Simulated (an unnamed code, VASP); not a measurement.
# KIO3 in two plane-wave programs

Aim: how closely do two programs agree when they are given the same cell, functional and k mesh? The cell is taken from a series of runs on this material, whose earlier steps may have relaxed or scaled it; both programs get it as it stands.

Calculated with the unnamed code; plane waves, with VASP 6.6.1 beside it; single point at PBEsol.

**1. Starting point**

It takes space group R3 (No. 146, trigonal). The conventional cell has a = 6.310 Å, b = 6.310 Å, c = 8.037 Å, α = 90.00°, β = 90.00°, γ = 120.00°. I has 3 O at 1.84 Å nearest. Nearest to K lie 12 O at 2.99 to 3.54 Å. Nearest to O lie 2 I at 1.84 to 2.72 Å and 4 K at 2.99 to 3.54 Å. Farther neighbours and most contacts between anions are not listed.

Structure file:

```xyz
5
Lattice="3.1551 1.8216 2.6790 -3.1551 1.8216 2.6790 0.0000 -3.6432 2.6790" Properties=species:S:1:pos:R:3 pbc="T T T"
I     0.0000    0.0000    0.0381
K     0.0000    0.0000    4.0650
O    -1.7121    1.0685    1.8557
O    -0.0693   -2.0170    1.8557
O     1.7814    0.9485    1.8557
```

**2. VASP: single point, PBEsol**

With cell and atoms fixed, the geometry can't cause a difference; cores, projectors, grids and the points listed under the comparison can.

Lines of VASP's logs that name or quote its potential files are left out.

File INCAR:

```
SYSTEM = KIO3
PREC = Accurate
ENCUT = 520
EDIFF = 1E-06
NELM = 100
ISMEAR = -1
SIGMA = 0.02
LREAL = .FALSE.
ALGO = Normal
GGA = PS
NBANDS = 23
LORBIT = 11
LWAVE = .FALSE.
LCHARG = .FALSE.
KPAR = 2
ISIF = 2
```

File POSCAR:

```
KIO3
1.0
    3.1550989494      1.8215972278      2.6789994021
   -3.1550989494      1.8215972278      2.6789994021
    0.0000000000     -3.6431944555      2.6789994021
I K O
1 1 3
Direct
    0.0047420000      0.0047420000      0.0047420000
    0.5057890000      0.5057890000      0.5057890000
    0.0573370000      0.5999840000      0.0353780000
    0.0353780000      0.0573370000      0.5999840000
    0.5999840000      0.0353780000      0.0573370000
```

File KPOINTS:

```
Automatic mesh
0
Gamma
4 4 4
0 0 0
```

PAW data sets: I, K_sv and O (PBE family, release 64).

Command:

```bash
$ mpirun -np 2 vasp_std
```

Numbers of over 12 decimals in the logs are rounded to 6 here.

What it wrote:

```text
[banner, memory and clock lines left out]
running    2 mpi-ranks, on    1 nodes
 distrk:  each k-point on    1 cores,    2 groups
 distr:  one band on    1 cores,    1 groups

 POSCAR found type information on POSCAR I K O
 POSCAR found :  3 types and       5 ions
|                                                                             |
|               ----> ADVICE to this user running VASP <----                  |
|                                                                             |
|     You enforced a specific xc type in the INCAR file but a different       |
|     [... a line on the potential file left out ...]
|     I HOPE YOU KNOW WHAT YOU ARE DOING!                                     |
|                                                                             |

 LDA part: xc-table for (Slater+PW92), standard interpolation
 POSCAR, INCAR and KPOINTS ok, starting setup
 FFT: planning ... GRIDC
 FFT: planning ... GRID_SOFT
 FFT: planning ... GRID
 WAVECAR not read
 entering main loop
       N       E                     dE             d eps       ncg     rms          rms(c)
DAV:   1     0.236555052252E+03    0.23656E+03   -0.16867E+04   644   0.135E+03
DAV:   2    -0.136885823516E+02   -0.25024E+03   -0.24459E+03   881   0.333E+02
DAV:   3    -0.288581695415E+02   -0.15170E+02   -0.15106E+02  1019   0.791E+01
DAV:   4    -0.291216439419E+02   -0.26347E+00   -0.26306E+00   904   0.919E+00
DAV:   5    -0.291308567249E+02   -0.92128E-02   -0.92124E-02   887   0.108E+00    0.312E+01
DAV:   6    -0.236043149734E+02    0.55265E+01   -0.22603E+01   686   0.295E+01    0.138E+01
DAV:   7    -0.234957783106E+02    0.10854E+00   -0.20971E+00   798   0.885E+00    0.134E+01
DAV:   8    -0.234583725478E+02    0.37406E-01   -0.91044E-02   805   0.207E+00    0.904E+00
DAV:   9    -0.234401273605E+02    0.18245E-01   -0.44970E-02   812   0.167E+00    0.122E+00
DAV:  10    -0.234390717194E+02    0.10556E-02   -0.89632E-03   798   0.616E-01    0.141E+00
DAV:  11    -0.234391647476E+02   -0.93028E-04   -0.87178E-04   813   0.194E-01    0.726E-01
DAV:  12    -0.234392205598E+02   -0.55812E-04   -0.15538E-04   770   0.791E-02    0.179E-01
DAV:  13    -0.234391849998E+02    0.35560E-04   -0.10816E-04   764   0.708E-02    0.475E-02
DAV:  14    -0.234391855358E+02   -0.53592E-06   -0.13324E-05   812   0.213E-02    0.360E-02
DAV:  15    -0.234391853049E+02    0.23081E-06   -0.18627E-06   633   0.954E-03
   1 F= -.23439185E+02 E0= -.23439185E+02  d E =-.714517E-12
```

From OUTCAR (step 2):

```text
ion  position               nearest neighbor table
   1  0.005  0.005  0.005-   4 1.84   3 1.84   5 1.84   4 2.72   5 2.72   3 2.72
   2  0.506  0.506  0.506-
   3  0.057  0.600  0.035-   1 1.84   1 2.72
   4  0.035  0.057  0.600-   1 1.84   1 2.72
   5  0.600  0.035  0.057-   1 1.84   1 2.72

  LATTYP: Found a trigonal (rhomboedric) cell.
 ALAT       =     4.5221569673
 COS(alpha) =     0.0264355708

 Subroutine GETGRP returns: Found  3 space group operations
 (whereof  3 operations were pure point group operations)

The static configuration has the point symmetry C_3 .

 Found     14 irreducible k-points:

   k-points           NKPTS =     14   k-points in BZ     NKDIM =     14   number of bands    NBANDS=     23

   dimension x,y,z NGX =    36 NGY =   36 NGZ =   36
   dimension x,y,z NGXF=    72 NGYF=   72 NGZF=   72

   ENCUT  =  520.0 eV  38.22 Ry    6.18 a.u.   8.41  8.41  8.41*2*pi/ulx,y,z

   NELECT =      34.0000    total number of electrons

 k-points in reciprocal lattice and weights: Automatic mesh
   0.00000000  0.00000000  0.00000000       0.016
   0.25000000  0.00000000  0.00000000       0.094
   0.50000000  0.00000000  0.00000000       0.047
   0.25000000  0.25000000  0.00000000       0.094
   0.50000000  0.25000000 -0.00000000       0.094
   0.50000000  0.00000000 -0.25000000       0.094
  -0.25000000  0.25000000  0.00000000       0.094
   0.50000000  0.50000000  0.00000000       0.047
   0.25000000  0.25000000  0.25000000       0.031
[...]
-0.25000000  0.50000000  0.25000000       0.094
   0.50000000  0.50000000  0.50000000       0.016

 average (electrostatic) potential at core
       1 -96.3617       2 -33.8226       3 -72.5166       4 -72.5166       5 -72.5166

 E-fermi :   1.9080

 k-point     1 :       0.0000    0.0000    0.0000
  band No.  band energies     occupation
    ...
     13      -0.1936      2.00000
     14       0.0496      2.00000
     15       0.0576      2.00000
     16       0.0576      2.00000
     17       0.3130      2.00000
     18       6.2882      0.00000
     19       7.8887      0.00000
     20       7.8887      0.00000
     21       8.3912      0.00000
     22       8.9104      0.00000
    ...

 k-point     2 :       0.2500    0.0000    0.0000
  band No.  band energies     occupation
    ...
     13      -0.3644      2.00000
     14      -0.1075      2.00000
     15       0.0395      2.00000
     16       0.2207      2.00000
     17       0.3135      2.00000
     18       6.4488      0.00000
     19       7.1557      0.00000
     20       7.6668      0.00000
     21       8.3587      0.00000
     22       9.1886      0.00000
    ...

 k-point     3 :       0.5000    0.0000    0.0000
  band No.  band energies     occupation
    ...
     13      -0.4783      2.00000
     14      -0.0902      2.00000
     15       0.0193      2.00000
     16       0.2220      2.00000
     17       0.3222      2.00000
     18       5.3710      0.00000
     19       7.4890      0.00000
     20       7.5690      0.00000
     21       8.6326      0.00000
     22       9.4375      0.00000
    ...

  Total       -1.5165934     -1.5165934     -1.1811145      0.0000001     -0.0000000     -0.0000000
  in kB      -26.3021067    -26.3021067    -20.4839339      0.0000010     -0.0000000     -0.0000000
  external PRESSURE =     -24.3627158 kB  Pullay stress =       0.0000000 kB

  energy-cutoff  :      520.00
  volume of cell :       92.38
      direct lattice vectors                 reciprocal lattice vectors
     3.155098949  1.821597228  2.678999402     0.158473635  0.091494796  0.124424564
    -3.155098949  1.821597228  2.678999402    -0.158473635  0.091494796  0.124424564
     0.000000000 -3.643194456  2.678999402     0.000000000 -0.182989592  0.124424564

 POSITION                                       TOTAL-FORCE (eV/Angst)
 -----------------------------------------------------------------------------------
      0.00000      0.00000      0.03811         0.000000     -0.000000     -0.206719
      0.00000      0.00000      4.06503         0.000000     -0.000000     -0.068685
     -1.71210      1.06849      1.85574        -0.184343      0.054509      0.091801
     -0.06928     -2.01697      1.85574         0.044965     -0.186900      0.091801
      1.78139      0.94848      1.85574         0.139378      0.132391      0.091801
 -----------------------------------------------------------------------------------
    total drift:                               -0.000000      0.000001     -0.001082

  FREE ENERGIE OF THE ION-ELECTRON SYSTEM (eV)
  ---------------------------------------------------
  free  energy   TOTEN  =       -23.4391853049 eV

  energy  without entropy=      -23.4391853049  energy(sigma->0) =      -23.43918530

 total charge
# of ion       s       p       d       tot
------------------------------------------
    1        1.559   2.196   0.429   4.184
    2        1.951   5.566   0.017   7.533
    3        1.587   3.385   0.000   4.972
    4        1.587   3.385   0.000   4.972
    5        1.587   3.385   0.000   4.972
--------------------------------------------------
tot          8.272  17.915   0.446  26.633

[... 3 further parts left out ...]
```

The run ends at a pressure of -2.44 GPa, with forces up to 0.21 eV/Å.

**3. The unnamed code: single point, PBEsol**

The unnamed code runs on its default PAW (the set named soft_2) files.

The same cell, functional, mesh and smearing now go to the unnamed code, which takes its cutoff from its data sets.

File input.yaml:

```yaml
crystal:
  lattice:
    - [3.1550989494, 1.8215972278, 2.6789994021]
    - [-3.1550989494, 1.8215972278, 2.6789994021]
    - [0.0, -3.6431944555, 2.6789994021]
  atoms:
    - { symbol: I, position: [0.004742, 0.004742, 0.004742] }
    - { symbol: K, position: [0.505789, 0.505789, 0.505789] }
    - { symbol: O, position: [0.057337, 0.599984, 0.035378] }
    - { symbol: O, position: [0.035378, 0.057337, 0.599984] }
    - { symbol: O, position: [0.599984, 0.035378, 0.057337] }
kpoints:
  mp_grid: { grid: [4, 4, 4] }
scf:
  occupations: { method: fermi_dirac, width: 0.02 }
hamiltonian:
  xc: pbesol
output:
  forces: true
  stress: true
  efg: { quadrupole_moments_barn: { I: -0.68822, K: 0.0603, O: -0.02558 } }
```

Command:

```bash
$ dft run input.yaml --threads 4 --pin off --max-ram 8192MiB --backend cpu --events-out ev --progress --plain --runs-dir out
```

What it wrote:

```text
I: output.efg is read without spin–orbit coupling, which moves field gradients at and beside such atoms by some per cent and up to a factor of two; PAW files take it under magnetization.noncollinear and magnetization.spin_orbit
Engine: dft, x86_64-unknown-linux-gnu
Pseudopotentials: kind: paw
Pseudopotential: I, paw, valence charge 17, recommended cutoff 420 eV (normal), I.paw
Pseudopotential: K, paw, valence charge 9, recommended cutoff 420 eV (normal), K.paw
Pseudopotential: O, paw, valence charge 6, recommended cutoff 420 eV (normal), O.paw
Functional definition: PBEsol
  exchange = pbesol_x
  correlation = pbesol_c
Crystal: 5 atoms, lattice volume = 92.382 Å³
Basis set: ecut = 420 eV, 1797 PW (Γ), exchange–correlation on 64×64×64 points (8 copies of the dense FFT grid, shifted against one another)
Bands: 27, of which v1, the nominal top of the filled ones, is band 22 counted from 1 (21 counted from 0)
Symmetry: 3 space group operations
Space group: R3 (ITA 146), of the structure as read, at distance tolerance 4.5e-5 Å
k-points: 14 of 64 (time reversal used)
Non-local potential: I, projectors of the file, l = 0: 2, l = 1: 2, l = 2: 2, l = 3: 2
Non-local potential: K, projectors of the file, l = 0: 3, l = 1: 2, l = 2: 2
Non-local potential: O, projectors of the file, l = 0: 2, l = 1: 2, l = 2: 1
PAW form: soft (Blöchl's): semilocal exchange-correlation on the pseudo side does not see the compensation charge
PAW frozen core: I, regenerated for the run's functional, and the local potential with it (the file was generated under x = pbe(κ = 0.804, μ = 0.219515), c = pbe(β = 0.066725))
PAW frozen core: K, regenerated for the run's functional, and the local potential with it (the file was generated under x = pbe(κ = 0.804, μ = 0.219515), c = pbe(β = 0.066725))
PAW frozen core: O, regenerated for the run's functional, and the local potential with it (the file was generated under x = pbe(κ = 0.804, μ = 0.219515), c = pbe(β = 0.066725))
PAW one-centre angular grid: I, 590 points (default); XC on 64 Gauss nodes
PAW one-centre angular grid: K, 110 points (default); XC on 64 Gauss nodes
PAW one-centre angular grid: O, 110 points (default); XC on 64 Gauss nodes
Initial density: superposition of atomic densities (neutral atoms: chi_scale 0, normalization atom), corrected by the library's trained network
Initial wavefunctions: pseudopotential atomic-orbital guess
Functional: x = pbesol(κ = 0.804, μ = 0.123457), c = pbesol(β = 0.046)
SCF iter   1: F=—  HF=-10628.103979 eV  |F-HF|=—  |Δ(HF+E_count)|=         —  Δρ=1.23e-2  dr2=1.17e-1  ethr=1.77e-3  ⟨swp⟩=7.4  Hψ=2187  notcnv=0
preconditioner: auto → Resta (q_TF=auto, 2.411 Å⁻¹)  ε∞=3.6  [insulator: Δε(μ)=2.439 eV  Ē_g=13.662 eV  σ=0.020 eV  W_gap=1.00  n_scr=20 (ndim 8)  ℏωp=21.9 eV  f_vac=0.104  D(μ)=0.00/eV (n_scr^D=0)  ε∞_Penn≈3.6]
SCF iter   2: F=—  HF=-10628.075482 eV  |F-HF|=—  |Δ(HF+E_count)|=   2.85e-2  Δρ=3.37e-3  dr2=5.79e-3  ethr=2.65e-4  ⟨swp⟩=3.0  Hψ=785  notcnv=0  defer=14
SCF iter   3: F=—  HF=-10628.074250 eV  |F-HF|=—  |Δ(HF+E_count)|=   1.23e-3  Δρ=1.16e-3  dr2=5.86e-4  ethr=1.32e-5  ⟨swp⟩=2.5  Hψ=664  notcnv=0  defer=14
SCF iter   4: F=—  HF=-10628.074450 eV  |F-HF|=—  |Δ(HF+E_count)|=   2.00e-4  Δρ=1.67e-4  dr2=1.92e-5  ethr=1.33e-6  ⟨swp⟩=2.3  Hψ=661  notcnv=0  defer=14
SCF iter   5: F=—  HF=-10628.074435 eV  |F-HF|=—  |Δ(HF+E_count)|=   1.45e-5  Δρ=3.28e-5  dr2=1.16e-6  ethr=4.36e-8  ⟨swp⟩=2.0  Hψ=543  notcnv=0  defer=14
SCF iter   6: F=-10628.074437 eV  HF=-10628.074436 eV  |F-HF|=5.92e-8  |Δ(HF+E_count)|=   1.08e-6  Δρ=9.67e-6  dr2=7.66e-8  ethr=2.27e-10  ⟨swp⟩=5.0  Hψ=1483  notcnv=0
SCF 1 converged in 6 iterations: F = -10628.074437 eV  dr2 = 7.66e-8
  greatest PAW one-centre occupation: 1.000 electrons in one spin orbital (limit 2), on the I atom at site 0 (counted from 0), in its partial waves of l = 2
SCF converged after 6 iterations
Free energy (F): -10628.074437 eV
Harris-Foulkes:  -10628.074436 eV  (|F-HF|=5.92e-8)
Internal energy: -10628.074437 eV  (E = F + TS)
E sigma→0 (E₀):  -10628.074437 eV
Fermi energy:    6.000609 eV
--- Per-component energies (eV) ---
  E_band       = -562.188659
  E_kinetic    = 966.036545
  E_local      = -3984.245644  (includes V_loc(G=0)·N_el)
  E_nonlocal   = 68.592825
  E_hartree    = 1754.169717
  E_xc         = -478.756941
  E_vxc        = -571.836631  (∫ρ·V_xc dr)
  E_paw        = -5952.805123  (= ΣΔE_a)
  E_vpaw       = -549.083716  (= ΣTr[D̂ρ^β])
  E_aug_tail   = 0.007374  (compensation charges beyond the density's cutoff)
  E_ewald      = -3001.699081
  E_core_change = 0.625891  (= ΣΔE_core)
  E_smearing   = -0.000000  (= −TS)
  E_closure    = 0.000000  (closes the sum)
  Σ components = -10628.074437   (vs F -10628.074437, Δ=0.00e0)
--- Forces (eV/Å), atoms counted from 1 ---
  atom   1  I      0.00000000    -0.00000000    -0.28004445
  atom   2  K      0.00000000    -0.00000000    -0.07110857
  atom   3  O     -0.19346674     0.06020674     0.11710705
  atom   4  O      0.04459280    -0.19765048     0.11710705
  atom   5  O      0.14887393     0.13744374     0.11710705
  max |Σ_I F_I| component: 1.68e-4 eV/Å
--- Stress (GPa, compression-positive) ---
       -2.541200       0.000000      -0.000000
       -0.000000      -2.541200       0.000000
       -0.000000       0.000000      -1.990470
  P = ⅓ Tr σ = -2.3576 GPa (-23.576 kbar)
--- PAW observables at the nuclei: V_zz in 10²¹ V/m², potentials from the cell's mean, atoms counted from 1 ---
  atom   1  I  V_zz =   -47.481682   η = 0.0000   by run symmetry: allowed   C_q = +790.1467 MHz
            electrostatic potential = -8882.731448 V   contact ρ = none
  atom   2  K  V_zz =    +0.237331   η = 0.0000   by run symmetry: allowed   C_q = +0.3460 MHz
            electrostatic potential = -2065.698272 V   contact ρ = none
  atom   3  O  V_zz =   +13.540800   η = 0.0676   by run symmetry: allowed   C_q = -8.3753 MHz
            electrostatic potential = -620.555625 V   contact ρ = none
  atom   4  O  V_zz =   +13.540800   η = 0.0676   by run symmetry: allowed   C_q = -8.3753 MHz
            electrostatic potential = -620.555625 V   contact ρ = none
  atom   5  O  V_zz =   +13.540800   η = 0.0676   by run symmetry: allowed   C_q = -8.3753 MHz
            electrostatic potential = -620.555625 V   contact ρ = none
```

Elapsed: 1.5 s, on 4 threads of Intel Xeon Platinum 8488C (Sapphire Rapids), shared host; peak memory 0.45 GiB.

In the SCF lines HF is the Harris–Foulkes energy and dr2 the Hartree energy of the density residual, in eV; the loop may stop once dr2 is under the threshold and the program's other checks hold. Hψ counts applications of the Hamiltonian.

The run ends at a pressure of -2.36 GPa, with forces up to 0.28 eV/Å.

**4. Comparison**

Known differences besides the PAW data sets themselves: the data sets hold 44 valence electrons in the unnamed code (default PAW (the set named soft_2) files) and 34 in VASP; the cutoff is 420 eV in the unnamed code and 520 eV in VASP; the unnamed code makes its cores anew for this functional, VASP keeps those of its PBE data sets; VASP leaves aspherical gradient terms in its spheres out (LASPH is not set), the unnamed code keeps them. Total energies have different zeros and are not compared.

Compared:

```csv
quantity,unnamed code,VASP,difference
pressure (GPa),-2.36,-2.44,+0.08
gap on the k mesh (eV),2.504,2.469,+0.035
```

Forces (eV/Å; atoms numbered as in POSCAR):

```csv
atom,"unnamed code x, y, z","VASP x, y, z"
I1,"0.000, 0.000, -0.280","0.000, 0.000, -0.207"
K2,"0.000, 0.000, -0.071","0.000, 0.000, -0.069"
O3,"-0.193, 0.060, 0.117","-0.184, 0.055, 0.092"
O4,"0.045, -0.198, 0.117","0.045, -0.187, 0.092"
O5,"0.149, 0.137, 0.117","0.139, 0.132, 0.092"
```

The forces differ by 23 meV/Å r.m.s., which is 20.4 % of the r.m.s. force of 0.11 eV/Å (both taken over all components).

**5. Looking for the cause**

The difference is large enough to ask for its cause, so further runs change the set-up of one program at a time, as the table lists.

```csv
run,r.m.s. force difference (meV/Å)
as above,23
"VASP with the data sets I_GW, K_sv_GW and O_GW and a cutoff of 670 eV",66
"VASP with the data sets I, K_sv and O_h and a cutoff of 1230 eV",41
```

**6. What came out**

| Property | Result |
| --- | --- |
| r.m.s. force difference (single point, PBEsol) | 23 meV/Å |

What this shows: The r.m.s. force difference is 23 meV/Å (single point, PBEsol), beyond the 12 meV/Å picked in this series as the mark of a large difference. For single point, PBEsol: no further run halves the r.m.s. force difference (one raises it to 66 meV/Å). How closely two codes agree says nothing of how well the functional describes the real material.

[Lines on the potential files, build, host, timing and source positions are cut from VASP's logs without a mark.]

[Logs are printed without paths, hosts, clocks, repeated set-up lines and the standing remarks that a program may print on its own settings, such as how far it seeks lower states.]

[Hosts, paths, dates, database ids (printed as entryN), source tags and the programs' standing remarks are cut or masked in the printed files.]
